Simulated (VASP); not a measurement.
# ZrAsRu (P-62m) in VASP: single point with PBEsol

Aim: the single point of ZrAsRu with PBEsol.

All numbers are computed with VASP 6.6.1; they aren't measurements. Logs are shortened: lines on timing, memory, paths and dates and some standing lists are left out, and cuts for length are marked.

### 1 The cell of the first run

The structure is hexagonal, space group P-62m (No. 189). Conventional cell: a = 6.759 Å, b = 6.759 Å, c = 4.020 Å, α = 90.00°, β = 90.00°, γ = 120.00°. Zr (site symmetry m2m) has 5 As at 2.81 to 2.86 Å and 6 Ru at 3.06 to 3.17 Å and 4 Zr at 3.52 Å within 3.7 Å. Within 3.4 Å of As (site symmetry -62m) lie 6 Ru at 2.59 Å and 3 Zr at 2.81 Å. As (site symmetry -6) has 3 Ru at 2.62 Å and 6 Zr at 2.86 Å within 3.5 Å. Within 3.4 Å of Ru (site symmetry m2m) lie 4 As at 2.59 to 2.62 Å and 2 Ru at 2.83 Å and 6 Zr at 3.06 to 3.17 Å.

### 2 Single point, PBEsol (volume scaled by 1.10, then relaxed in part)

Input file INCAR:

```
PREC = Accurate ; ENCUT = 520
EDIFF = 1E-7 ; ISMEAR = 0
SIGMA = 0.1 ; LREAL = F
LASPH = T ; NELM = 100
ALGO = Fast ; ISIF = 2
LWAVE = F ; LCHARG = F
GGA = PS ; NBANDS = 56
```

Input file KPOINTS:

```
Automatic mesh
0
Gamma
  6 6 10
```

Input file POSCAR:

```
ZrAsRu
1.0
    6.7590711932      0.0000000000      0.0000000000
   -3.3795355966      5.8535273593      0.0000000000
    0.0000000000      0.0000000000      4.0202977662
Zr As Ru
3 3 3
Direct
    0.4164172432      0.4164172432      0.5000000000
    0.5835827568      0.0000000000      0.5000000000
    0.0000000000      0.5835827568      0.5000000000
    0.0000000000      0.0000000000      0.5000000000
    0.6666666667      0.3333333333      0.0000000000
    0.3333333333      0.6666666667      0.0000000000
    0.0000000000      0.2420379579      0.0000000000
    0.2420379579      0.0000000000      0.0000000000
    0.7579620421      0.7579620421      0.0000000000
```

Potentials or basis: VASP PAW PBE potentials, release 64 (Zr_sv, As, Ru_pv).

On the command line:

```bash
$ cat potpaw_PBE.64/Zr_sv/POTCAR potpaw_PBE.64/As/POTCAR potpaw_PBE.64/Ru_pv/POTCAR > POTCAR
$ mpirun -np 1 vasp_std > vasp.out
```

OUTCAR:

```text
PREC = Accurate
   ENCUT = 520
   EDIFF = 1E-7
   ISMEAR = 0
   LREAL = F
   LASPH = T
   NELM = 100
   ISIF = 2
   GGA = PS

 ion  position               nearest neighbor table
   1  0.416  0.416  0.500-   4 2.81   5 2.86   5 2.86   6 2.86   6 2.86   9 3.06   9 3.06   7 3.17
                             7 3.17   8 3.17   8 3.17   3 3.52   3 3.52   2 3.52   2 3.52
   2  0.584  0.000  0.500-   4 2.81   5 2.86   5 2.86   6 2.86   6 2.86   8 3.06   8 3.06   9 3.17
                             7 3.17   7 3.17   9 3.17   1 3.52   3 3.52   1 3.52   3 3.52
   3  0.000  0.584  0.500-   4 2.81   6 2.86   6 2.86   5 2.86   5 2.86   7 3.06   7 3.06   9 3.17
                             9 3.17   8 3.17   8 3.17   1 3.52   1 3.52   2 3.52   2 3.52
   4  0.000  0.000  0.500-   8 2.59   8 2.59   9 2.59   7 2.59   7 2.59   9 2.59   2 2.81   1 2.81
                             3 2.81
   5  0.667  0.333  0.000-   7 2.62   8 2.62   9 2.62   2 2.86   2 2.86   3 2.86   3 2.86   1 2.86
                             1 2.86
   6  0.333  0.667  0.000-   8 2.62   7 2.62   9 2.62   3 2.86   3 2.86   2 2.86   2 2.86   1 2.86
                             1 2.86
   7  0.000  0.242  0.000-   4 2.59   4 2.59   5 2.62   6 2.62   8 2.83   9 2.83   3 3.06   3 3.06
                             1 3.17   1 3.17   2 3.17   2 3.17
   8  0.242  0.000  0.000-   4 2.59   4 2.59   6 2.62   5 2.62   9 2.83   7 2.83   2 3.06   2 3.06
                             1 3.17   3 3.17   3 3.17   1 3.17
   9  0.758  0.758  0.000-   4 2.59   4 2.59   6 2.62   5 2.62   8 2.83   7 2.83   1 3.06   1 3.06
                             3 3.17   3 3.17   2 3.17   2 3.17

  LATTYP: Found a hexagonal cell.
 ALAT       =     6.7590711932
 C/A-ratio  =     0.5948003285

  Lattice vectors:

 A1 = (   6.7590711932,   0.0000000000,   0.0000000000)
 A2 = (  -3.3795355966,   5.8535273593,   0.0000000000)
 A3 = (   0.0000000000,   0.0000000000,   4.0202977662)

Analysis of symmetry for initial positions (statically):
=====================================================================
 Subroutine PRICEL returns:
 Original cell was already a primitive cell.

 Routine SETGRP: Setting up the symmetry group for a
 hexagonal supercell.

 Subroutine GETGRP returns: Found 12 space group operations
 (whereof 12 operations were pure point group operations)
 out of a pool of 24 trial point group operations.

The static configuration has the point symmetry D_3h.

Analysis of symmetry for dynamics (positions and initial velocities):
=====================================================================
 Subroutine PRICEL returns:
 Original cell was already a primitive cell.

 Routine SETGRP: Setting up the symmetry group for a
 hexagonal supercell.

 Subroutine GETGRP returns: Found 12 space group operations
 (whereof 12 operations were pure point group operations)
[... 125 lines left out ...]
   TEBEG  =    0.0;   TEEND  =   0.0 temperature during run
   PSTRESS=    0.0 pullay stress
   NELECT =      93.0000    total number of electrons
   NUPDOWN=      -1.0000    fix difference up-down
   EMIN   =  10.00;   EMAX   =-10.00  energy-range for DOS
   EFERMI =   0.00;   METHOD = LEGACY
   ISMEAR =     0;   SIGMA  =   0.10  broadening in eV -4-tet -1-fermi 0-gaus
   EFERMI_NEDOS =   21; number of points for ismear=-14 and -15
   IALGO  =     68    algorithm
   IMIX   =      4    mixing-type and parameters
     AMIX     =   0.40;   BMIX     =  1.00
     AMIX_MAG =   1.60;   BMIX_MAG =  1.00
  volume/ion in A,a.u.               =      17.67       119.27
  Fermi-wavevector in a.u.,A,eV,Ry     =   1.368931  2.586904 25.496933  1.873972
  Thomas-Fermi vector in A             =   2.494851
   LORBIT       =      0    0 simple, 1 ext, 2 COOP (PROOUT), +10 PAW based schemes
   GGA     = PS    functional components
   LHFCALC =     F    Hartree Fock is set to
   AEXX    =    0.0000 exact exchange contribution
   IVDW    =     0    specifies the selected vdW correction
   LEPSILON=     F    determine dielectric tensor
   LRPA    =     F    only Hartree local field effects (RPA)
 non-spin polarized calculation
 RMM-DIIS sequential band-by-band and
 Gauss-broadening in eV      SIGMA  =   0.10
  energy-cutoff  :      520.00
  volume of cell :      159.06
 maximum number of plane-waves:      4328
   NGX = 25   NGY = 25   NGZ = 15

 number of electron      92.9999997 magnetization

 Free energy of the ion-electron system (eV)
  ---------------------------------------------------
  ext. energy  EPLUGINS =         0.00000000
  ---------------------------------------------------
  free energy    TOTEN  =       -80.54666301 eV

  energy without entropy =      -80.50488301  energy(sigma->0) =      -80.52577301

 E-fermi :   9.7065     XC(G=0): -12.0990

 val. band max:        9.7042816302   @ k =   0.0000   0.0000   0.0000
 cond. band min:       9.7088283743   @ k =   0.0000   0.0000   0.2000
 fundamental gap:      0.0045467441
 Fermi energy:         9.7064681350

 k-point     1 :       0.0000    0.0000    0.0000
  band No.  band energies     occupation
      1     -39.5900      2.00000
      2     -39.5672      2.00000
      3     -39.5672      2.00000
      4     -32.9610      2.00000
      5     -32.7926      2.00000
      6     -32.7926      2.00000
[... 1405 lines left out ...]
     55      12.0531      0.00000
     56      12.1314      0.00000

 [... further k-points ...]
[... 5 lines left out ...]
  --------------------------------------------------------------------------------------
  -------------------------------------------------------------------------------------
  Total      -15.2951654    -15.2951654    -15.2654080      0.0000000     -0.0000000      0.0000000
  in kB     -154.0642476   -154.0642476   -153.7645081      0.0000000     -0.0000000      0.0000000
  external PRESSURE =    -153.9643344 kB  Pullay stress =       0.0000000 kB

 VOLUME and BASIS-vectors are now :
 -----------------------------------------------------------------------------
  energy-cutoff  :      520.00
  volume of cell :      159.06
      direct lattice vectors                 reciprocal lattice vectors
     6.759071193  0.000000000  0.000000000     0.147949322  0.085418581  0.000000000
    -3.379535597  5.853527359  0.000000000     0.000000000  0.170837162  0.000000000
     0.000000000  0.000000000  4.020297766     0.000000000  0.000000000  0.248737795

 POSITION                                       TOTAL-FORCE (eV/Angst)
 -----------------------------------------------------------------------------------
      1.40730      2.43751      2.01015         0.001849      0.003202     -0.000000
      3.94448      0.00000      2.01015        -0.003697      0.000000     -0.000000
     -1.97224      3.41602      2.01015         0.001849     -0.003202     -0.000000
      0.00000      0.00000      2.01015        -0.000000      0.000000     -0.000000
      3.37954      1.95118      0.00000        -0.000000      0.000000     -0.000000
     -0.00000      3.90235      0.00000        -0.000000      0.000000     -0.000000
     -0.81798      1.41678      0.00000         0.000644     -0.001115     -0.000000
      1.63595      0.00000      0.00000        -0.001288      0.000000      0.000000
      2.56156      4.43675      0.00000         0.000644      0.001115      0.000000
 -----------------------------------------------------------------------------------
    total drift:                               -0.000000     -0.000000     -0.000000

  FREE ENERGIE OF THE ION-ELECTRON SYSTEM (eV)
  ---------------------------------------------------
  free  energy   TOTEN  =       -80.5466630100 eV

  energy  without entropy=      -80.5048830078  energy(sigma->0) =      -80.52577301
```

stdout:

```text
POSCAR found type information on POSCAR ZrAsRu
[... 52 lines left out ...]
 num prob  num prob  num prob  num prob  num prob  num prob  num prob  num prob  num prob  num prob  num prob  num prob  num prob  num prob  num prob  num prob  num prob  num prob  num prob  num prob  num prob  num prob  num prob  num prob  num prob  num prob  num prob  num prob  num prob  num prob  num prob  num pr
```

It took 21 min on 1 thread of Oxide Virtual Turin-like, shared host; peak memory 0.43 GiB.

What came out:

| Quantity | Value |
| --- | --- |
| Free energy | -80.5467 eV |
| Pressure | -15.4 GPa |
| Largest force | 0.004 eV/Å |

Forces on the atoms (eV/Å):
```
Zr   0.002  0.003  0.000
Zr  -0.004  0.000  0.000
Zr   0.002 -0.003  0.000
As   0.000  0.000  0.000
As   0.000  0.000  0.000
As   0.000  0.000  0.000
Ru   0.001 -0.001  0.000
Ru  -0.001  0.000  0.000
Ru   0.001  0.001  0.000
```

Levels at points of the mesh, in eV from the Fermi level:
```csv
k point,band 43,band 44,band 45,band 46,band 47,band 48,band 49,band 50,band 51,band 52
"(0.00, 0.00, 0.00)",-1.62,-0.47,-0.09,-0.09,0.00,0.35,0.35,0.78,0.78,1.17
"(0.50, 0.00, 0.00)",-1.16,-1.02,-0.39,-0.39,-0.10,-0.05,0.79,0.92,1.28,1.46
"(0.00, 0.00, 0.50)",-1.15,-1.15,-0.97,-0.59,-0.59,0.43,1.15,1.15,1.20,1.20
"(0.50, 0.00, 0.50)",-1.36,-1.24,-1.15,-0.90,-0.82,0.54,0.90,1.51,1.62,1.80
```

Caveat: the PAW data sets were made with another functional, which shifts forces and pressure a little.
